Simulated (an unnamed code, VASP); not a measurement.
# Si54N72F (start site: F_i (void)) in two plane-wave programs, part 2 of 2

One calculation is typed for both programs; each brings its own data sets. How far apart do they land? Of the first pair: The structure shown is the start of the unnamed-code relaxation below; VASP solves that cell, so the two are compared at the walk's first step.

VASP 6.6.1 and the unnamed code.

So far. Step 3 (VASP: single point, PBEsol, start cell, pair 1): The run ends at a pressure of 2.61 GPa, with forces up to 4.3 eV/Å.

### Step 6. VASP: single point, PBEsol, relaxed atoms in a fixed cell, pair 2

Level of this step: PBEsol; plane waves and PAW (Si, N, F) (VASP).

The same cell, functional and mesh now go to VASP, with its own data sets.

The input, INCAR:

```
SYSTEM = Si54N72F
PREC = Accurate
ENCUT = 520
EDIFF = 1E-06
NELM = 120
ISMEAR = 0
SIGMA = 0.01
LREAL = Auto
ALGO = Normal
GGA = PS
NELECT = 584
NBANDS = 384
LORBIT = 11
LWAVE = .FALSE.
LCHARG = .FALSE.
ISIF = 2
ISYM = 0
LASPH = .TRUE.
GGA_COMPAT = .FALSE.
EFERMI = MIDGAP
NCORE = 4
```

The input, POSCAR:

```
Si54N72F
1.0
   11.4366858787      6.6029736707      0.0000000000
  -11.4366858787      6.6029736707      0.0000000000
    0.0000000000      0.0000000000      8.7307673400
Si N F
54 72 1
Direct
    0.0197836821      0.8067864856      0.2509587931
    0.3527346846      0.4727003670      0.2505223324
[... 1 atom line left out ...]
    0.2129068391      0.0196158349      0.0837478254
[... 4 atom lines left out ...]
    0.8069168951      0.7870854201      0.0837569149
    0.1932160974      0.2127875090      0.2509639190
[... 4 atom lines left out ...]
    0.7872070271      0.9802054656      0.2509551625
[... 2 atom lines left out ...]
    0.9803835386      0.1930717050      0.0837537157
    0.0180026244      0.8122989457      0.5837713804
[... 2 atom lines left out ...]
    0.2140153997      0.0196050859      0.4176375128
[... 4 atom lines left out ...]
    0.8057933950      0.7859734071      0.4176447273
    0.1877329927      0.2055124956      0.5837706430
[... 4 atom lines left out ...]
    0.7944567472      0.9819904385      0.5837725223
[... 2 atom lines left out ...]
    0.9803867254      0.1941868993      0.4176407207
    0.0197909914      0.8067943459      0.9165827657
[... 2 atom lines left out ...]
    0.2140375781      0.0196247971      0.7498645128
[... 4 atom lines left out ...]
    0.8057978779      0.7859698564      0.7498672847
    0.1932161560      0.2127953648      0.9165922141
[... 4 atom lines left out ...]
    0.7872031379      0.9802012130      0.9165833299
[... 2 atom lines left out ...]
    0.9803835455      0.1941841898      0.7498679298
[... 8 atom lines left out ...]
    0.8799504341      0.7892021401      0.2506399747
    0.0902504393      0.8801081379      0.0837748068
[... 4 atom lines left out ...]
    0.7900504721      0.9097303322      0.0837652902
    0.2107974011      0.0905381040      0.2506329630
[... 2 atom lines left out ...]
    0.1198871559      0.2099238960      0.0837779459
[... 4 atom lines left out ...]
    0.9094579724      0.1200393376      0.2506325563
    0.0007054018      0.6702418078      0.5837920790
    0.3297731799      0.3302656526      0.5837925358
    0.6697245181      0.9993035059      0.5837856514
[... 5 atom lines left out ...]
    0.8718592324      0.7758447337      0.5837598578
    0.0924035774      0.8796303353      0.4160075224
[... 4 atom lines left out ...]
    0.7874426860      0.9075935734      0.4160162383
    0.2241767007      0.0958159567      0.5837579210
[... 2 atom lines left out ...]
    0.1203640329      0.2125581817      0.4160149563
[... 4 atom lines left out ...]
    0.9042072977      0.1281049289      0.5837597090
[... 1 atom line left out ...]
    0.3334356856      0.3329536428      0.9176061277
    0.6670510659      0.0002779007      0.9175995169
    0.0004235110      0.3346688209      0.7518010167
    0.3344727815      0.9995696312      0.7518065482
    0.6653169951      0.6655197534      0.7518022668
[... 2 atom lines left out ...]
    0.8799639115      0.7892187864      0.9168764807
    0.0924391670      0.8796332446      0.7515332509
[... 4 atom lines left out ...]
    0.7873948245      0.9075590483      0.7515180515
    0.2107851632      0.0905417109      0.9168766584
[... 2 atom lines left out ...]
    0.1203721554      0.2125816116      0.7515269188
[... 4 atom lines left out ...]
    0.9094611333      0.1200264629      0.9168729567
    0.0000805727      0.9998567624      0.5843997148
```

The input, KPOINTS:

```
Points of the shifted mesh
1
Reciprocal
 0.2500000000  0.2500000000  0.2500000000 1
```

PAW data sets: Si, N and F (PBE family, release 64).

Command:

```
$ mpirun -np 16 vasp_std
```

Numbers of over 12 decimals in the logs are rounded to 6 here.

What it wrote:

```text
[banner, memory and clock lines left out]
running   16 mpi-ranks, on    1 nodes
[...]
[... a notice as in an earlier step ...]

 LDA part: xc-table for (Slater+PW92), standard interpolation
 POSCAR, INCAR and KPOINTS ok, starting setup
[...]
entering main loop
       N       E                     dE             d eps       ncg     rms          rms(c)
DAV:   1     0.277459274369E+04    0.27746E+04   -0.29119E+05   776   0.142E+03
DAV:   2    -0.951556394729E+03   -0.37261E+04   -0.35902E+04   936   0.304E+02
DAV:   3    -0.121610863139E+04   -0.26455E+03   -0.26244E+03   928   0.829E+01
DAV:   4    -0.122204961933E+04   -0.59410E+01   -0.59127E+01   960   0.127E+01
DAV:   5    -0.122222195032E+04   -0.17233E+00   -0.17201E+00   936   0.207E+00BRMIX: very serious problems
 the old and the new charge density differ
 old charge density:   583.00000 new  584.00000
    0.868E+01
DAV:   6    -0.108203391668E+04    0.14019E+03   -0.52938E+02   912   0.312E+01    0.394E+01
DAV:   7    -0.107993881000E+04    0.20951E+01   -0.25482E+01   968   0.717E+00    0.183E+01
DAV:   8    -0.107902031706E+04    0.91849E+00   -0.16833E+00   928   0.232E+00    0.610E+00
DAV:   9    -0.107889724388E+04    0.12307E+00   -0.30033E-01   936   0.983E-01    0.864E-01
[...]
DAV:  15    -0.107891352242E+04   -0.40930E-04   -0.35709E-05   904   0.961E-03    0.906E-03
DAV:  16    -0.107891354205E+04   -0.19629E-04   -0.29631E-05   856   0.780E-03    0.506E-03
DAV:  17    -0.107891354190E+04    0.14863E-06   -0.21558E-06   680   0.244E-03
   1 F= -.10789135E+04 E0= -.10789135E+04  d E =0.000000E+00
```

From OUTCAR (step 6):

```text
  FREE ENERGIE OF THE ION-ELECTRON SYSTEM (eV)
  ---------------------------------------------------
  free  energy   TOTEN  =     -1078.9135419034 eV

  energy  without entropy=    -1078.9135419034  energy(sigma->0) =    -1078.91354190
```

The run ends at a pressure of 1.39 GPa, with forces up to 0.019 eV/Å.

### Step 7. Side by side

Both answers:

```
              quantity  unnamed  VASP  difference
gap on the k mesh (eV)   4.618  4.617       0.000
```

The largest component of a force difference here is 12 meV/Å. A gap on the mesh is an upper bound, since the band edges may lie between its points. The cell carries a charge of -1 e against a uniform background, so its pressure also hangs on how the neutralising background is counted, and in a defect's cell a gap may be the spacing between its levels.

### Step 8. VASP: single point, PBEsol, pair 3

With cell and atoms fixed, the geometry can't cause a difference; cores, projectors, grids and the points listed under the comparison can.

Changes to INCAR since step 6:

```diff
@@ -5,3 +5,3 @@
 NELM = 120
-ISMEAR = 0
+ISMEAR = -1
 SIGMA = 0.01
@@ -20,2 +20,2 @@
 EFERMI = MIDGAP
-NCORE = 4
+KPAR = 4
```

Changes to POSCAR since step 6:

```diff
@@ -2,5 +2,5 @@
 1.0
-   11.4366858787      6.6029736707      0.0000000000
-  -11.4366858787      6.6029736707      0.0000000000
-    0.0000000000      0.0000000000      8.7307673400
+   11.4366858822      6.6029736727      0.0000000000
+  -11.4366858822      6.6029736727      0.0000000000
+    0.0000000000      0.0000000000      8.7307673276
 Si N F
```

The input, KPOINTS:

```
Points of the shifted mesh
8
Reciprocal
 0.2500000000  0.2500000000  0.2500000000 1
 0.2500000000  0.2500000000  0.7500000000 1
 0.2500000000  0.7500000000  0.2500000000 1
 0.2500000000  0.7500000000  0.7500000000 1
 0.7500000000  0.2500000000  0.2500000000 1
 0.7500000000  0.2500000000  0.7500000000 1
 0.7500000000  0.7500000000  0.2500000000 1
 0.7500000000  0.7500000000  0.7500000000 1
```

Command:

```
$ mpirun -np 16 vasp_std
```

What it wrote:

```text
[banner, memory and clock lines left out]
running   16 mpi-ranks, on    1 nodes
[...]
|                                                                             |
|           W    W    AA    RRRRR   N    N  II  N    N   GGGG   !!!           |
|           W    W   A  A   R    R  NN   N  II  NN   N  G    G  !!!           |
|           W    W  A    A  R    R  N N  N  II  N N  N  G       !!!           |
|           W WW W  AAAAAA  RRRRR   N  N N  II  N  N N  G  GGG   !            |
|           WW  WW  A    A  R   R   N   NN  II  N   NN  G    G                |
|           W    W  A    A  R    R  N    N  II  N    N   GGGG   !!!           |
|                                                                             |
|     For optimal performance we recommend to set                             |
|       NCORE = 2 up to number-of-cores-per-socket                            |
|     NCORE specifies how many cores store one orbital (NPAR=cpu/NCORE).      |
|     This setting can greatly improve the performance of VASP for DFT.       |
[...]
DAV:   5    -0.122222520326E+04   -0.14647E+00   -0.14624E+00  7480   0.195E+00BRMIX: very serious problems
 the old and the new charge density differ
 old charge density:   583.00000 new  584.00000
BRMIX: very serious problems
 the old and the new charge density differ
 old charge density:   583.00000 new  584.00000
BRMIX: very serious problems
 the old and the new charge density differ
 old charge density:   583.00000 new  584.00000
BRMIX: very serious problems
 the old and the new charge density differ
 old charge density:   583.00000 new  584.00000
    0.868E+01
DAV:   6    -0.108202993662E+04    0.14020E+03   -0.52960E+02  7184   0.312E+01    0.394E+01
DAV:   7    -0.107994470902E+04    0.20852E+01   -0.25562E+01  7776   0.718E+00    0.183E+01
DAV:   8    -0.107902607704E+04    0.91863E+00   -0.16932E+00  7448   0.232E+00    0.609E+00
DAV:   9    -0.107890274930E+04    0.12333E+00   -0.30017E-01  7504   0.980E-01    0.861E-01
[...]
DAV:  15    -0.107891916983E+04   -0.40083E-04   -0.37149E-05  6856   0.972E-03    0.912E-03
DAV:  16    -0.107891918695E+04   -0.17112E-04   -0.26716E-05  7112   0.745E-03    0.487E-03
DAV:  17    -0.107891918678E+04    0.16633E-06   -0.20598E-06  5432   0.241E-03
   1 F= -.10789192E+04 E0= -.10789192E+04  d E =0.000000E+00
```

OUTCAR, selected parts (step 8):

```text
  FREE ENERGIE OF THE ION-ELECTRON SYSTEM (eV)
  ---------------------------------------------------
  free  energy   TOTEN  =     -1078.9191867798 eV

  energy  without entropy=    -1078.9191867798  energy(sigma->0) =    -1078.91918678
```

The run ends at a pressure of 1.39 GPa, with forces up to 0.020 eV/Å.

### Step 9. The unnamed code: single point, PBEsol, pair 3

The same cell, functional, mesh and smearing now go to the unnamed code.

The cell is taken from a series of runs on this material, whose earlier steps may have relaxed, scaled, displaced or heated it; both programs get it as it stands.

The input, input.yaml:

```yaml
crystal:
  checkpoint: "../qm1.relax.run"
  host: checkpoint
total_charge: -1
basis:
  ecutwfc: 420
  xc_grid: 2
hamiltonian:
  xc: pbesol
  pseudopotentials: { kind: paw, paw: { folder: soft_1 }, xc_functional: pbe }
kpoints:
  mp_grid: { grid: [2, 2, 2], shift: [0.5, 0.5, 0.5] }
scf:
  occupations: { method: fermi_dirac, width: 0.01 }
  max_iter: 80
output:
  forces: true
  eigenvalues: true
  charged_corrections:
    epsilon: [4.29, 4.29, 4.37]
    static_epsilon: [8.29, 8.29, 8.25]
    defect_position: [0.0, 1.0, 0.666667]
  eigenstates: { localisation: true }
  populations: true
  band_densities: [{ bands: [v1, v1] }, { bands: [c1, c1] }]
  write_density: true
  write_potential: true
  volumetric_format: npy
checkpoint:
  read: "../qm1.relax.run"
  write: "../qm1.point.run"
  compress: false
  write_wavefunctions: false
  write_every: 100000
```

Command:

```
$ dft run input.yaml --threads 4 --pin off --max-ram 15073MiB --backend cpu --events-out ev --progress --plain --runs-dir out
```

What it wrote:

```text
crystal.checkpoint: the structure is that of <dir>, a `relax` run, at its step 8: its result, under pbesol at a charge of -1 e; 127 atoms read, 0 with a starting moment; crystal.structure_sha256 for this input is
[...]
Crystal: 127 atoms, lattice volume = 1318.628 Å³
Basis set: ecut = 420 eV, 25805 PW (Γ), exchange–correlation on 180×180×120 points (8 copies of the dense FFT grid, shifted against one another)
[...]
6     Si      2.6501
     7     Si      2.6491
[...]
123      N      5.9044
   124      N      5.9057
   125      N      5.9038
   126      F      7.6574
  spilling = 0.014076 (of n_electrons = 584.000000)
--- Band densities, each state counted as filled ---
  window                                       electrons  max residual (eV)  cut levels
  bands: [v1, v1]                               2.000000             3.3e-9           0
  bands: [c1, c1]                               2.000000             1.2e-4           0
[key lines of the parts left out:]
SCF converged after 4 iterations
Free energy (F): -61753.927109 eV
Fermi energy:    10.391363 eV
```

It took 3.8 min on 4 threads of Arm Neoverse V1, shared host; peak memory 8.9 GiB.

### Step 10. Side by side

Compared:

| quantity | unnamed code | VASP | difference |
| --- | --- | --- | --- |
| gap on the k mesh (eV) | 4.598 | 4.596 | +0.002 |

The largest component of a force difference here is 12 meV/Å. A gap on the mesh is an upper bound, since the band edges may lie between its points. The cell carries a charge of -1 e against a uniform background, so its pressure also hangs on how the neutralising background is counted, and in a defect's cell a gap may be the spacing between its levels.

### Step 11. What came out

```yaml
r_m_s_force_difference_single_point_pbesol_start_cell_pair_1: 0.89 % of the r.m.s. force
difference_in_gap_on_the_k_mesh_single_point_pbesol_relaxed_atoms_in_a_fixed_cell_pair_2: 2.8e-4 eV
difference_in_gap_on_the_k_mesh_single_point_pbesol_pair_3: 0.0022 eV
```

**Reading.** The r.m.s. force difference is 0.89 % of the r.m.s. force (single point, PBEsol, start cell, pair 1), within the 3 % picked in this series as the mark of a large difference. How closely two codes agree says nothing of how well the functional describes the real material.

[Lines on the potential files, build, host, timing and source positions are cut from VASP's logs without a mark.]

[Logs are printed without paths, hosts, clocks, repeated set-up lines and the standing remarks that a program may print on its own settings, such as how far it seeks lower states.]

[Hosts, paths, dates, database ids (printed as entryN), source tags and the programs' standing remarks are cut or masked in the printed files.]

[VASP runs that did not converge can be left out without a line of their own.]
